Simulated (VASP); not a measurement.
# Lattice of LuNiC2 across functionals and dispersion corrections, part 2 of 2

Aim: relax LuNiC2 at several levels and hold each cell against experiment. The start is a computed cell from the Materials Project.

VASP 6.6.1, plane waves and PAW; the level of theory is named at each step.

Still holding for the runs below: The data set Lu_3 holds the 4f electrons frozen in the core, so no f bands or f moments appear. This run allows spin, but its moments start at zero, where symmetry between the spins tends to hold them, although Ni can carry a moment. Its electron count is odd, so without a moment it is a metal by construction. The k-mesh is coarse for a metal.

So far. Step 10 (Relaxation with r2SCAN + rVV10): It ends at 11.27 Å³/atom, -0.8 % from the start, with -0.07 GPa left. The conventional cell has a = 3.425, b = 4.458 and c = 5.905 Å. Against plain r2SCAN, the dispersion term moves a by -0.5 %, b by -0.1 % and c by -0.2 %. Step 11 (Relaxation with optB88-vdW): It ends at 11.51 Å³/atom, +1.3 % from the start, with 0.03 GPa left. The conventional cell has a = 3.438, b = 4.488 and c = 5.968 Å.

## 12. Relaxation with SCAN

This step: SCAN, zero-moment start, 4f electrons in the core; plane waves and PAW (Lu_3, Ni, C) (VASP 6.6.1).

SCAN adds the kinetic-energy density; it is numerically more delicate than r2SCAN.

INCAR reads:

```
SYSTEM = LuNiC2
PREC = Accurate
ENCUT = 560
EDIFF = 1E-06
NELM = 100
ISMEAR = -1
SIGMA = 0.05
LREAL = .FALSE.
ALGO = Normal
METAGGA = SCAN
LASPH = .TRUE.
NBANDS = 21
ISPIN = 2
MAGMOM = -0 -0 0 0
LMAXMIX = 4
LORBIT = 11
LWAVE = .FALSE.
LCHARG = .FALSE.
KPAR = 8
IBRION = 2
NSW = 60
ISIF = 3
EDIFFG = -0.01
```

POSCAR reads:

```
LuNiC2
1.0
    3.4477031900      0.0000000000      0.0000000000
    0.0000000000      2.2283648400      2.9569991500
    0.0000000000     -2.2283648400      2.9569991500
Lu Ni C
1 1 2
Direct
    0.0000000000      0.9982328700      0.9982328700
    0.5000000000      0.3889052300      0.3889052300
    0.5000000000      0.8530720600      0.5447908500
    0.5000000000      0.5447908500      0.8530720600
```

KPOINTS reads:

```
Automatic mesh
0
Gamma
7 6 6
0 0 0
```

The projector-augmented-wave data sets are Lu_3, Ni and C (PBE family, release 64).

Launch:

```console
$ mpirun -np 8 vasp_std
```

It took 5.7 min on 8 MPI ranks of AMD EPYC 9R45, shared host; peak memory 2.2 GiB.

It ends at 11.23 Å³/atom, -1.1 % from the start, with -0.01 GPa left. The conventional cell has a = 3.424, b = 4.437 and c = 5.913 Å.

## 13. Relaxation with r2SCAN + D4

This step: r2SCAN with D4, zero-moment start, 4f electrons in the core; plane waves and PAW (Lu_3, Ni, C) (VASP 6.6.1).

A dispersion term adds the long-range attraction that semilocal functionals lack. D4 lets the coefficients depend on atomic charges too.

Edit INCAR of step 12 so:

```diff
@@ -9,3 +9,8 @@
 ALGO = Normal
-METAGGA = SCAN
+METAGGA = R2SCAN
+IVDW = 13
+VDW_S6 = 1
+VDW_S8 = 0.6018749
+VDW_A1 = 0.51559235
+VDW_A2 = 5.77342911
 LASPH = .TRUE.
```

POSCAR is that of step 12.

KPOINTS is that of step 12.

Launch:

```console
$ mpirun -np 8 vasp_std
```

Wall time 3.6 min (8 MPI ranks); peak memory 2.2 GiB.

Dispersion corrections of this kind ignore metallic screening and tend to overbind metals.

It ends at 11.26 Å³/atom, -0.8 % from the start, with -0.03 GPa left. The conventional cell has a = 3.425, b = 4.457 and c = 5.903 Å. Against plain r2SCAN, the dispersion term moves a by -0.5 %, b by -0.1 % and c by -0.3 %.

## 14. Relaxation with AM05

This step: AM05, zero-moment start, 4f electrons in the core; plane waves and PAW (Lu_3, Ni, C) (VASP 6.6.1).

AM05 is built from the electron gas and the surface model, and does well on lattice constants.

INCAR reads:

```
SYSTEM = LuNiC2
PREC = Accurate
ENCUT = 560
EDIFF = 1E-06
NELM = 100
ISMEAR = -1
SIGMA = 0.05
LREAL = .FALSE.
ALGO = Normal
GGA = AM
NBANDS = 21
ISPIN = 2
MAGMOM = -0 -0 0 0
LASPH = .TRUE.
LMAXMIX = 4
LORBIT = 11
LWAVE = .FALSE.
LCHARG = .FALSE.
KPAR = 8
IBRION = 2
NSW = 60
ISIF = 3
EDIFFG = -0.01
```

POSCAR is that of step 13.

KPOINTS is that of step 13.

Launch:

```console
$ mpirun -np 8 vasp_std
```

Run time: 64 s. Hardware: 8 MPI ranks; peak memory 2.1 GiB.

It ends at 11.10 Å³/atom, -2.3 % from the start, with -0.08 GPa left. The conventional cell has a = 3.395, b = 4.458 and c = 5.865 Å.

## 15. The cells as a table

This step: relaxed cells at several levels; plane waves and PAW (VASP 6.6.1).

This step runs nothing: it gathers the runs above.

Lengths are those of the conventional cell; cost is the wall time of each run, as given at its step, times its ranks, without the set-up around it. Results by level, by row:

```tsv
level	volume (Å³/atom)	change from the start (%)	a (Å)	b (Å)	c (Å)	cost (core minutes)
LDA	10.86	-4.4	3.366	4.43	5.825	8.93
PBEsol	11.12	-2.1	3.399	4.459	5.871	8.13
r2SCAN	11.37	0.1	3.443	4.463	5.918	24.1
r2SCAN + rVV10	11.27	-0.8	3.425	4.458	5.905	45.3
optB88-vdW	11.51	1.3	3.438	4.488	5.968	27.7
SCAN	11.23	-1.1	3.424	4.437	5.913	45.7
r2SCAN + D4	11.26	-0.8	3.425	4.457	5.903	29.1
AM05	11.1	-2.3	3.395	4.458	5.865	8.53
```

## 16. Summary of results

```
volume, LDA            : 10.86 Å³/atom
volume, PBEsol         : 11.12 Å³/atom
volume, r2SCAN         : 11.37 Å³/atom
volume, r2SCAN + rVV10 : 11.27 Å³/atom
volume, optB88-vdW     : 11.51 Å³/atom
volume, SCAN           : 11.23 Å³/atom
volume, r2SCAN + D4    : 11.26 Å³/atom
volume, AM05           : 11.10 Å³/atom
```

**Reading.** For LuNiC2 the levels give volumes between 10.86 Å³/atom (LDA) and 11.51 Å³/atom (optB88-vdW), a spread of 6.0 %, while the cost of the finished runs spans a factor of 5.6. Within 1 % of experiment on every length: optB88-vdW. The nearest is optB88-vdW. Thermal and zero-point expansion, often some tenths of a per cent in length, bear on this order: with the measured lengths lowered by an assumed 0.4 % the nearest is still optB88-vdW. The costs hold the number of ionic steps as well as the price of the functional. The closing table has room for seven levels; AM05 stands in the table of levels alone. Adding rVV10 to r2SCAN changes the volume by -0.9 % (a by -0.5 %, b by -0.1 % and c by -0.2 %). Adding D4 to r2SCAN changes the volume by -0.9 % (a by -0.5 %, b by -0.1 % and c by -0.3 %). Pairwise corrections of the D and TS kind ignore the screening in a metal, so they may overbind here. Within 0.02 Å all end in space group Amm2; the runs can't lower the symmetry of the start. The k-sampling is coarse for a metal, so the Fermi level, pressures and the shape of the cell carry errors. Each is a single relaxation on the plane waves of the start cell, so larger changes of volume carry a basis-set error that was not tested here.

Calculation against experiment:

| quantity | measured | LDA | PBEsol | r2SCAN | r2SCAN + rVV10 | optB88-vdW | SCAN | r2SCAN + D4 |
| --- | --- | --- | --- | --- | --- | --- | --- | --- |
| lattice constant a (Å) | 3.4506 | 3.366 (-2.4 %) | 3.399 (-1.5 %) | 3.443 (-0.2 %) | 3.425 (-0.8 %) | 3.438 (-0.4 %) | 3.424 (-0.8 %) | 3.425 (-0.7 %) |
| lattice constant b (Å) | 4.4787 | 4.430 (-1.1 %) | 4.459 (-0.4 %) | 4.463 (-0.4 %) | 4.458 (-0.5 %) | 4.488 (+0.2 %) | 4.437 (-0.9 %) | 4.457 (-0.5 %) |
| lattice constant c (Å) | 5.9857 | 5.825 (-2.7 %) | 5.871 (-1.9 %) | 5.918 (-1.1 %) | 5.905 (-1.3 %) | 5.968 (-0.3 %) | 5.913 (-1.2 %) | 5.903 (-1.4 %) |

Measured values from arxiv:1802.02061 (2018).

How well it matches: For the lattice constant a, of the levels listed nearest comes r2SCAN (-0.2 %) and farthest LDA (-2.4 %). For the lattice constant b, of the levels listed nearest comes optB88-vdW (+0.2 %) and farthest LDA (-1.1 %). For the lattice constant c, of the levels listed nearest comes optB88-vdW (-0.3 %) and farthest LDA (-2.7 %). The magnetic state of these runs (no moments) need not be that of the sample, so the match is not graded. Zero-point motion and thermal expansion (measured at up to 298 K) are not in the computed lattice constants.

[Lines on the potential files, build, host, timing and source positions are cut from VASP's logs without a mark.]

[Logs are printed without paths, hosts, clocks, repeated set-up lines and the standing remarks that a program may print on its own settings, such as how far it seeks lower states.]

[Hosts, paths, dates, database ids (printed as entryN), source tags and the programs' standing remarks are cut or masked in the printed files.]

[A measured line is paired with the nearest computed mode of its activity, which favours agreement.]

[In band tables of VASP the shares of atoms and orbitals are scaled to a sum of 1 inside the atoms' spheres.]
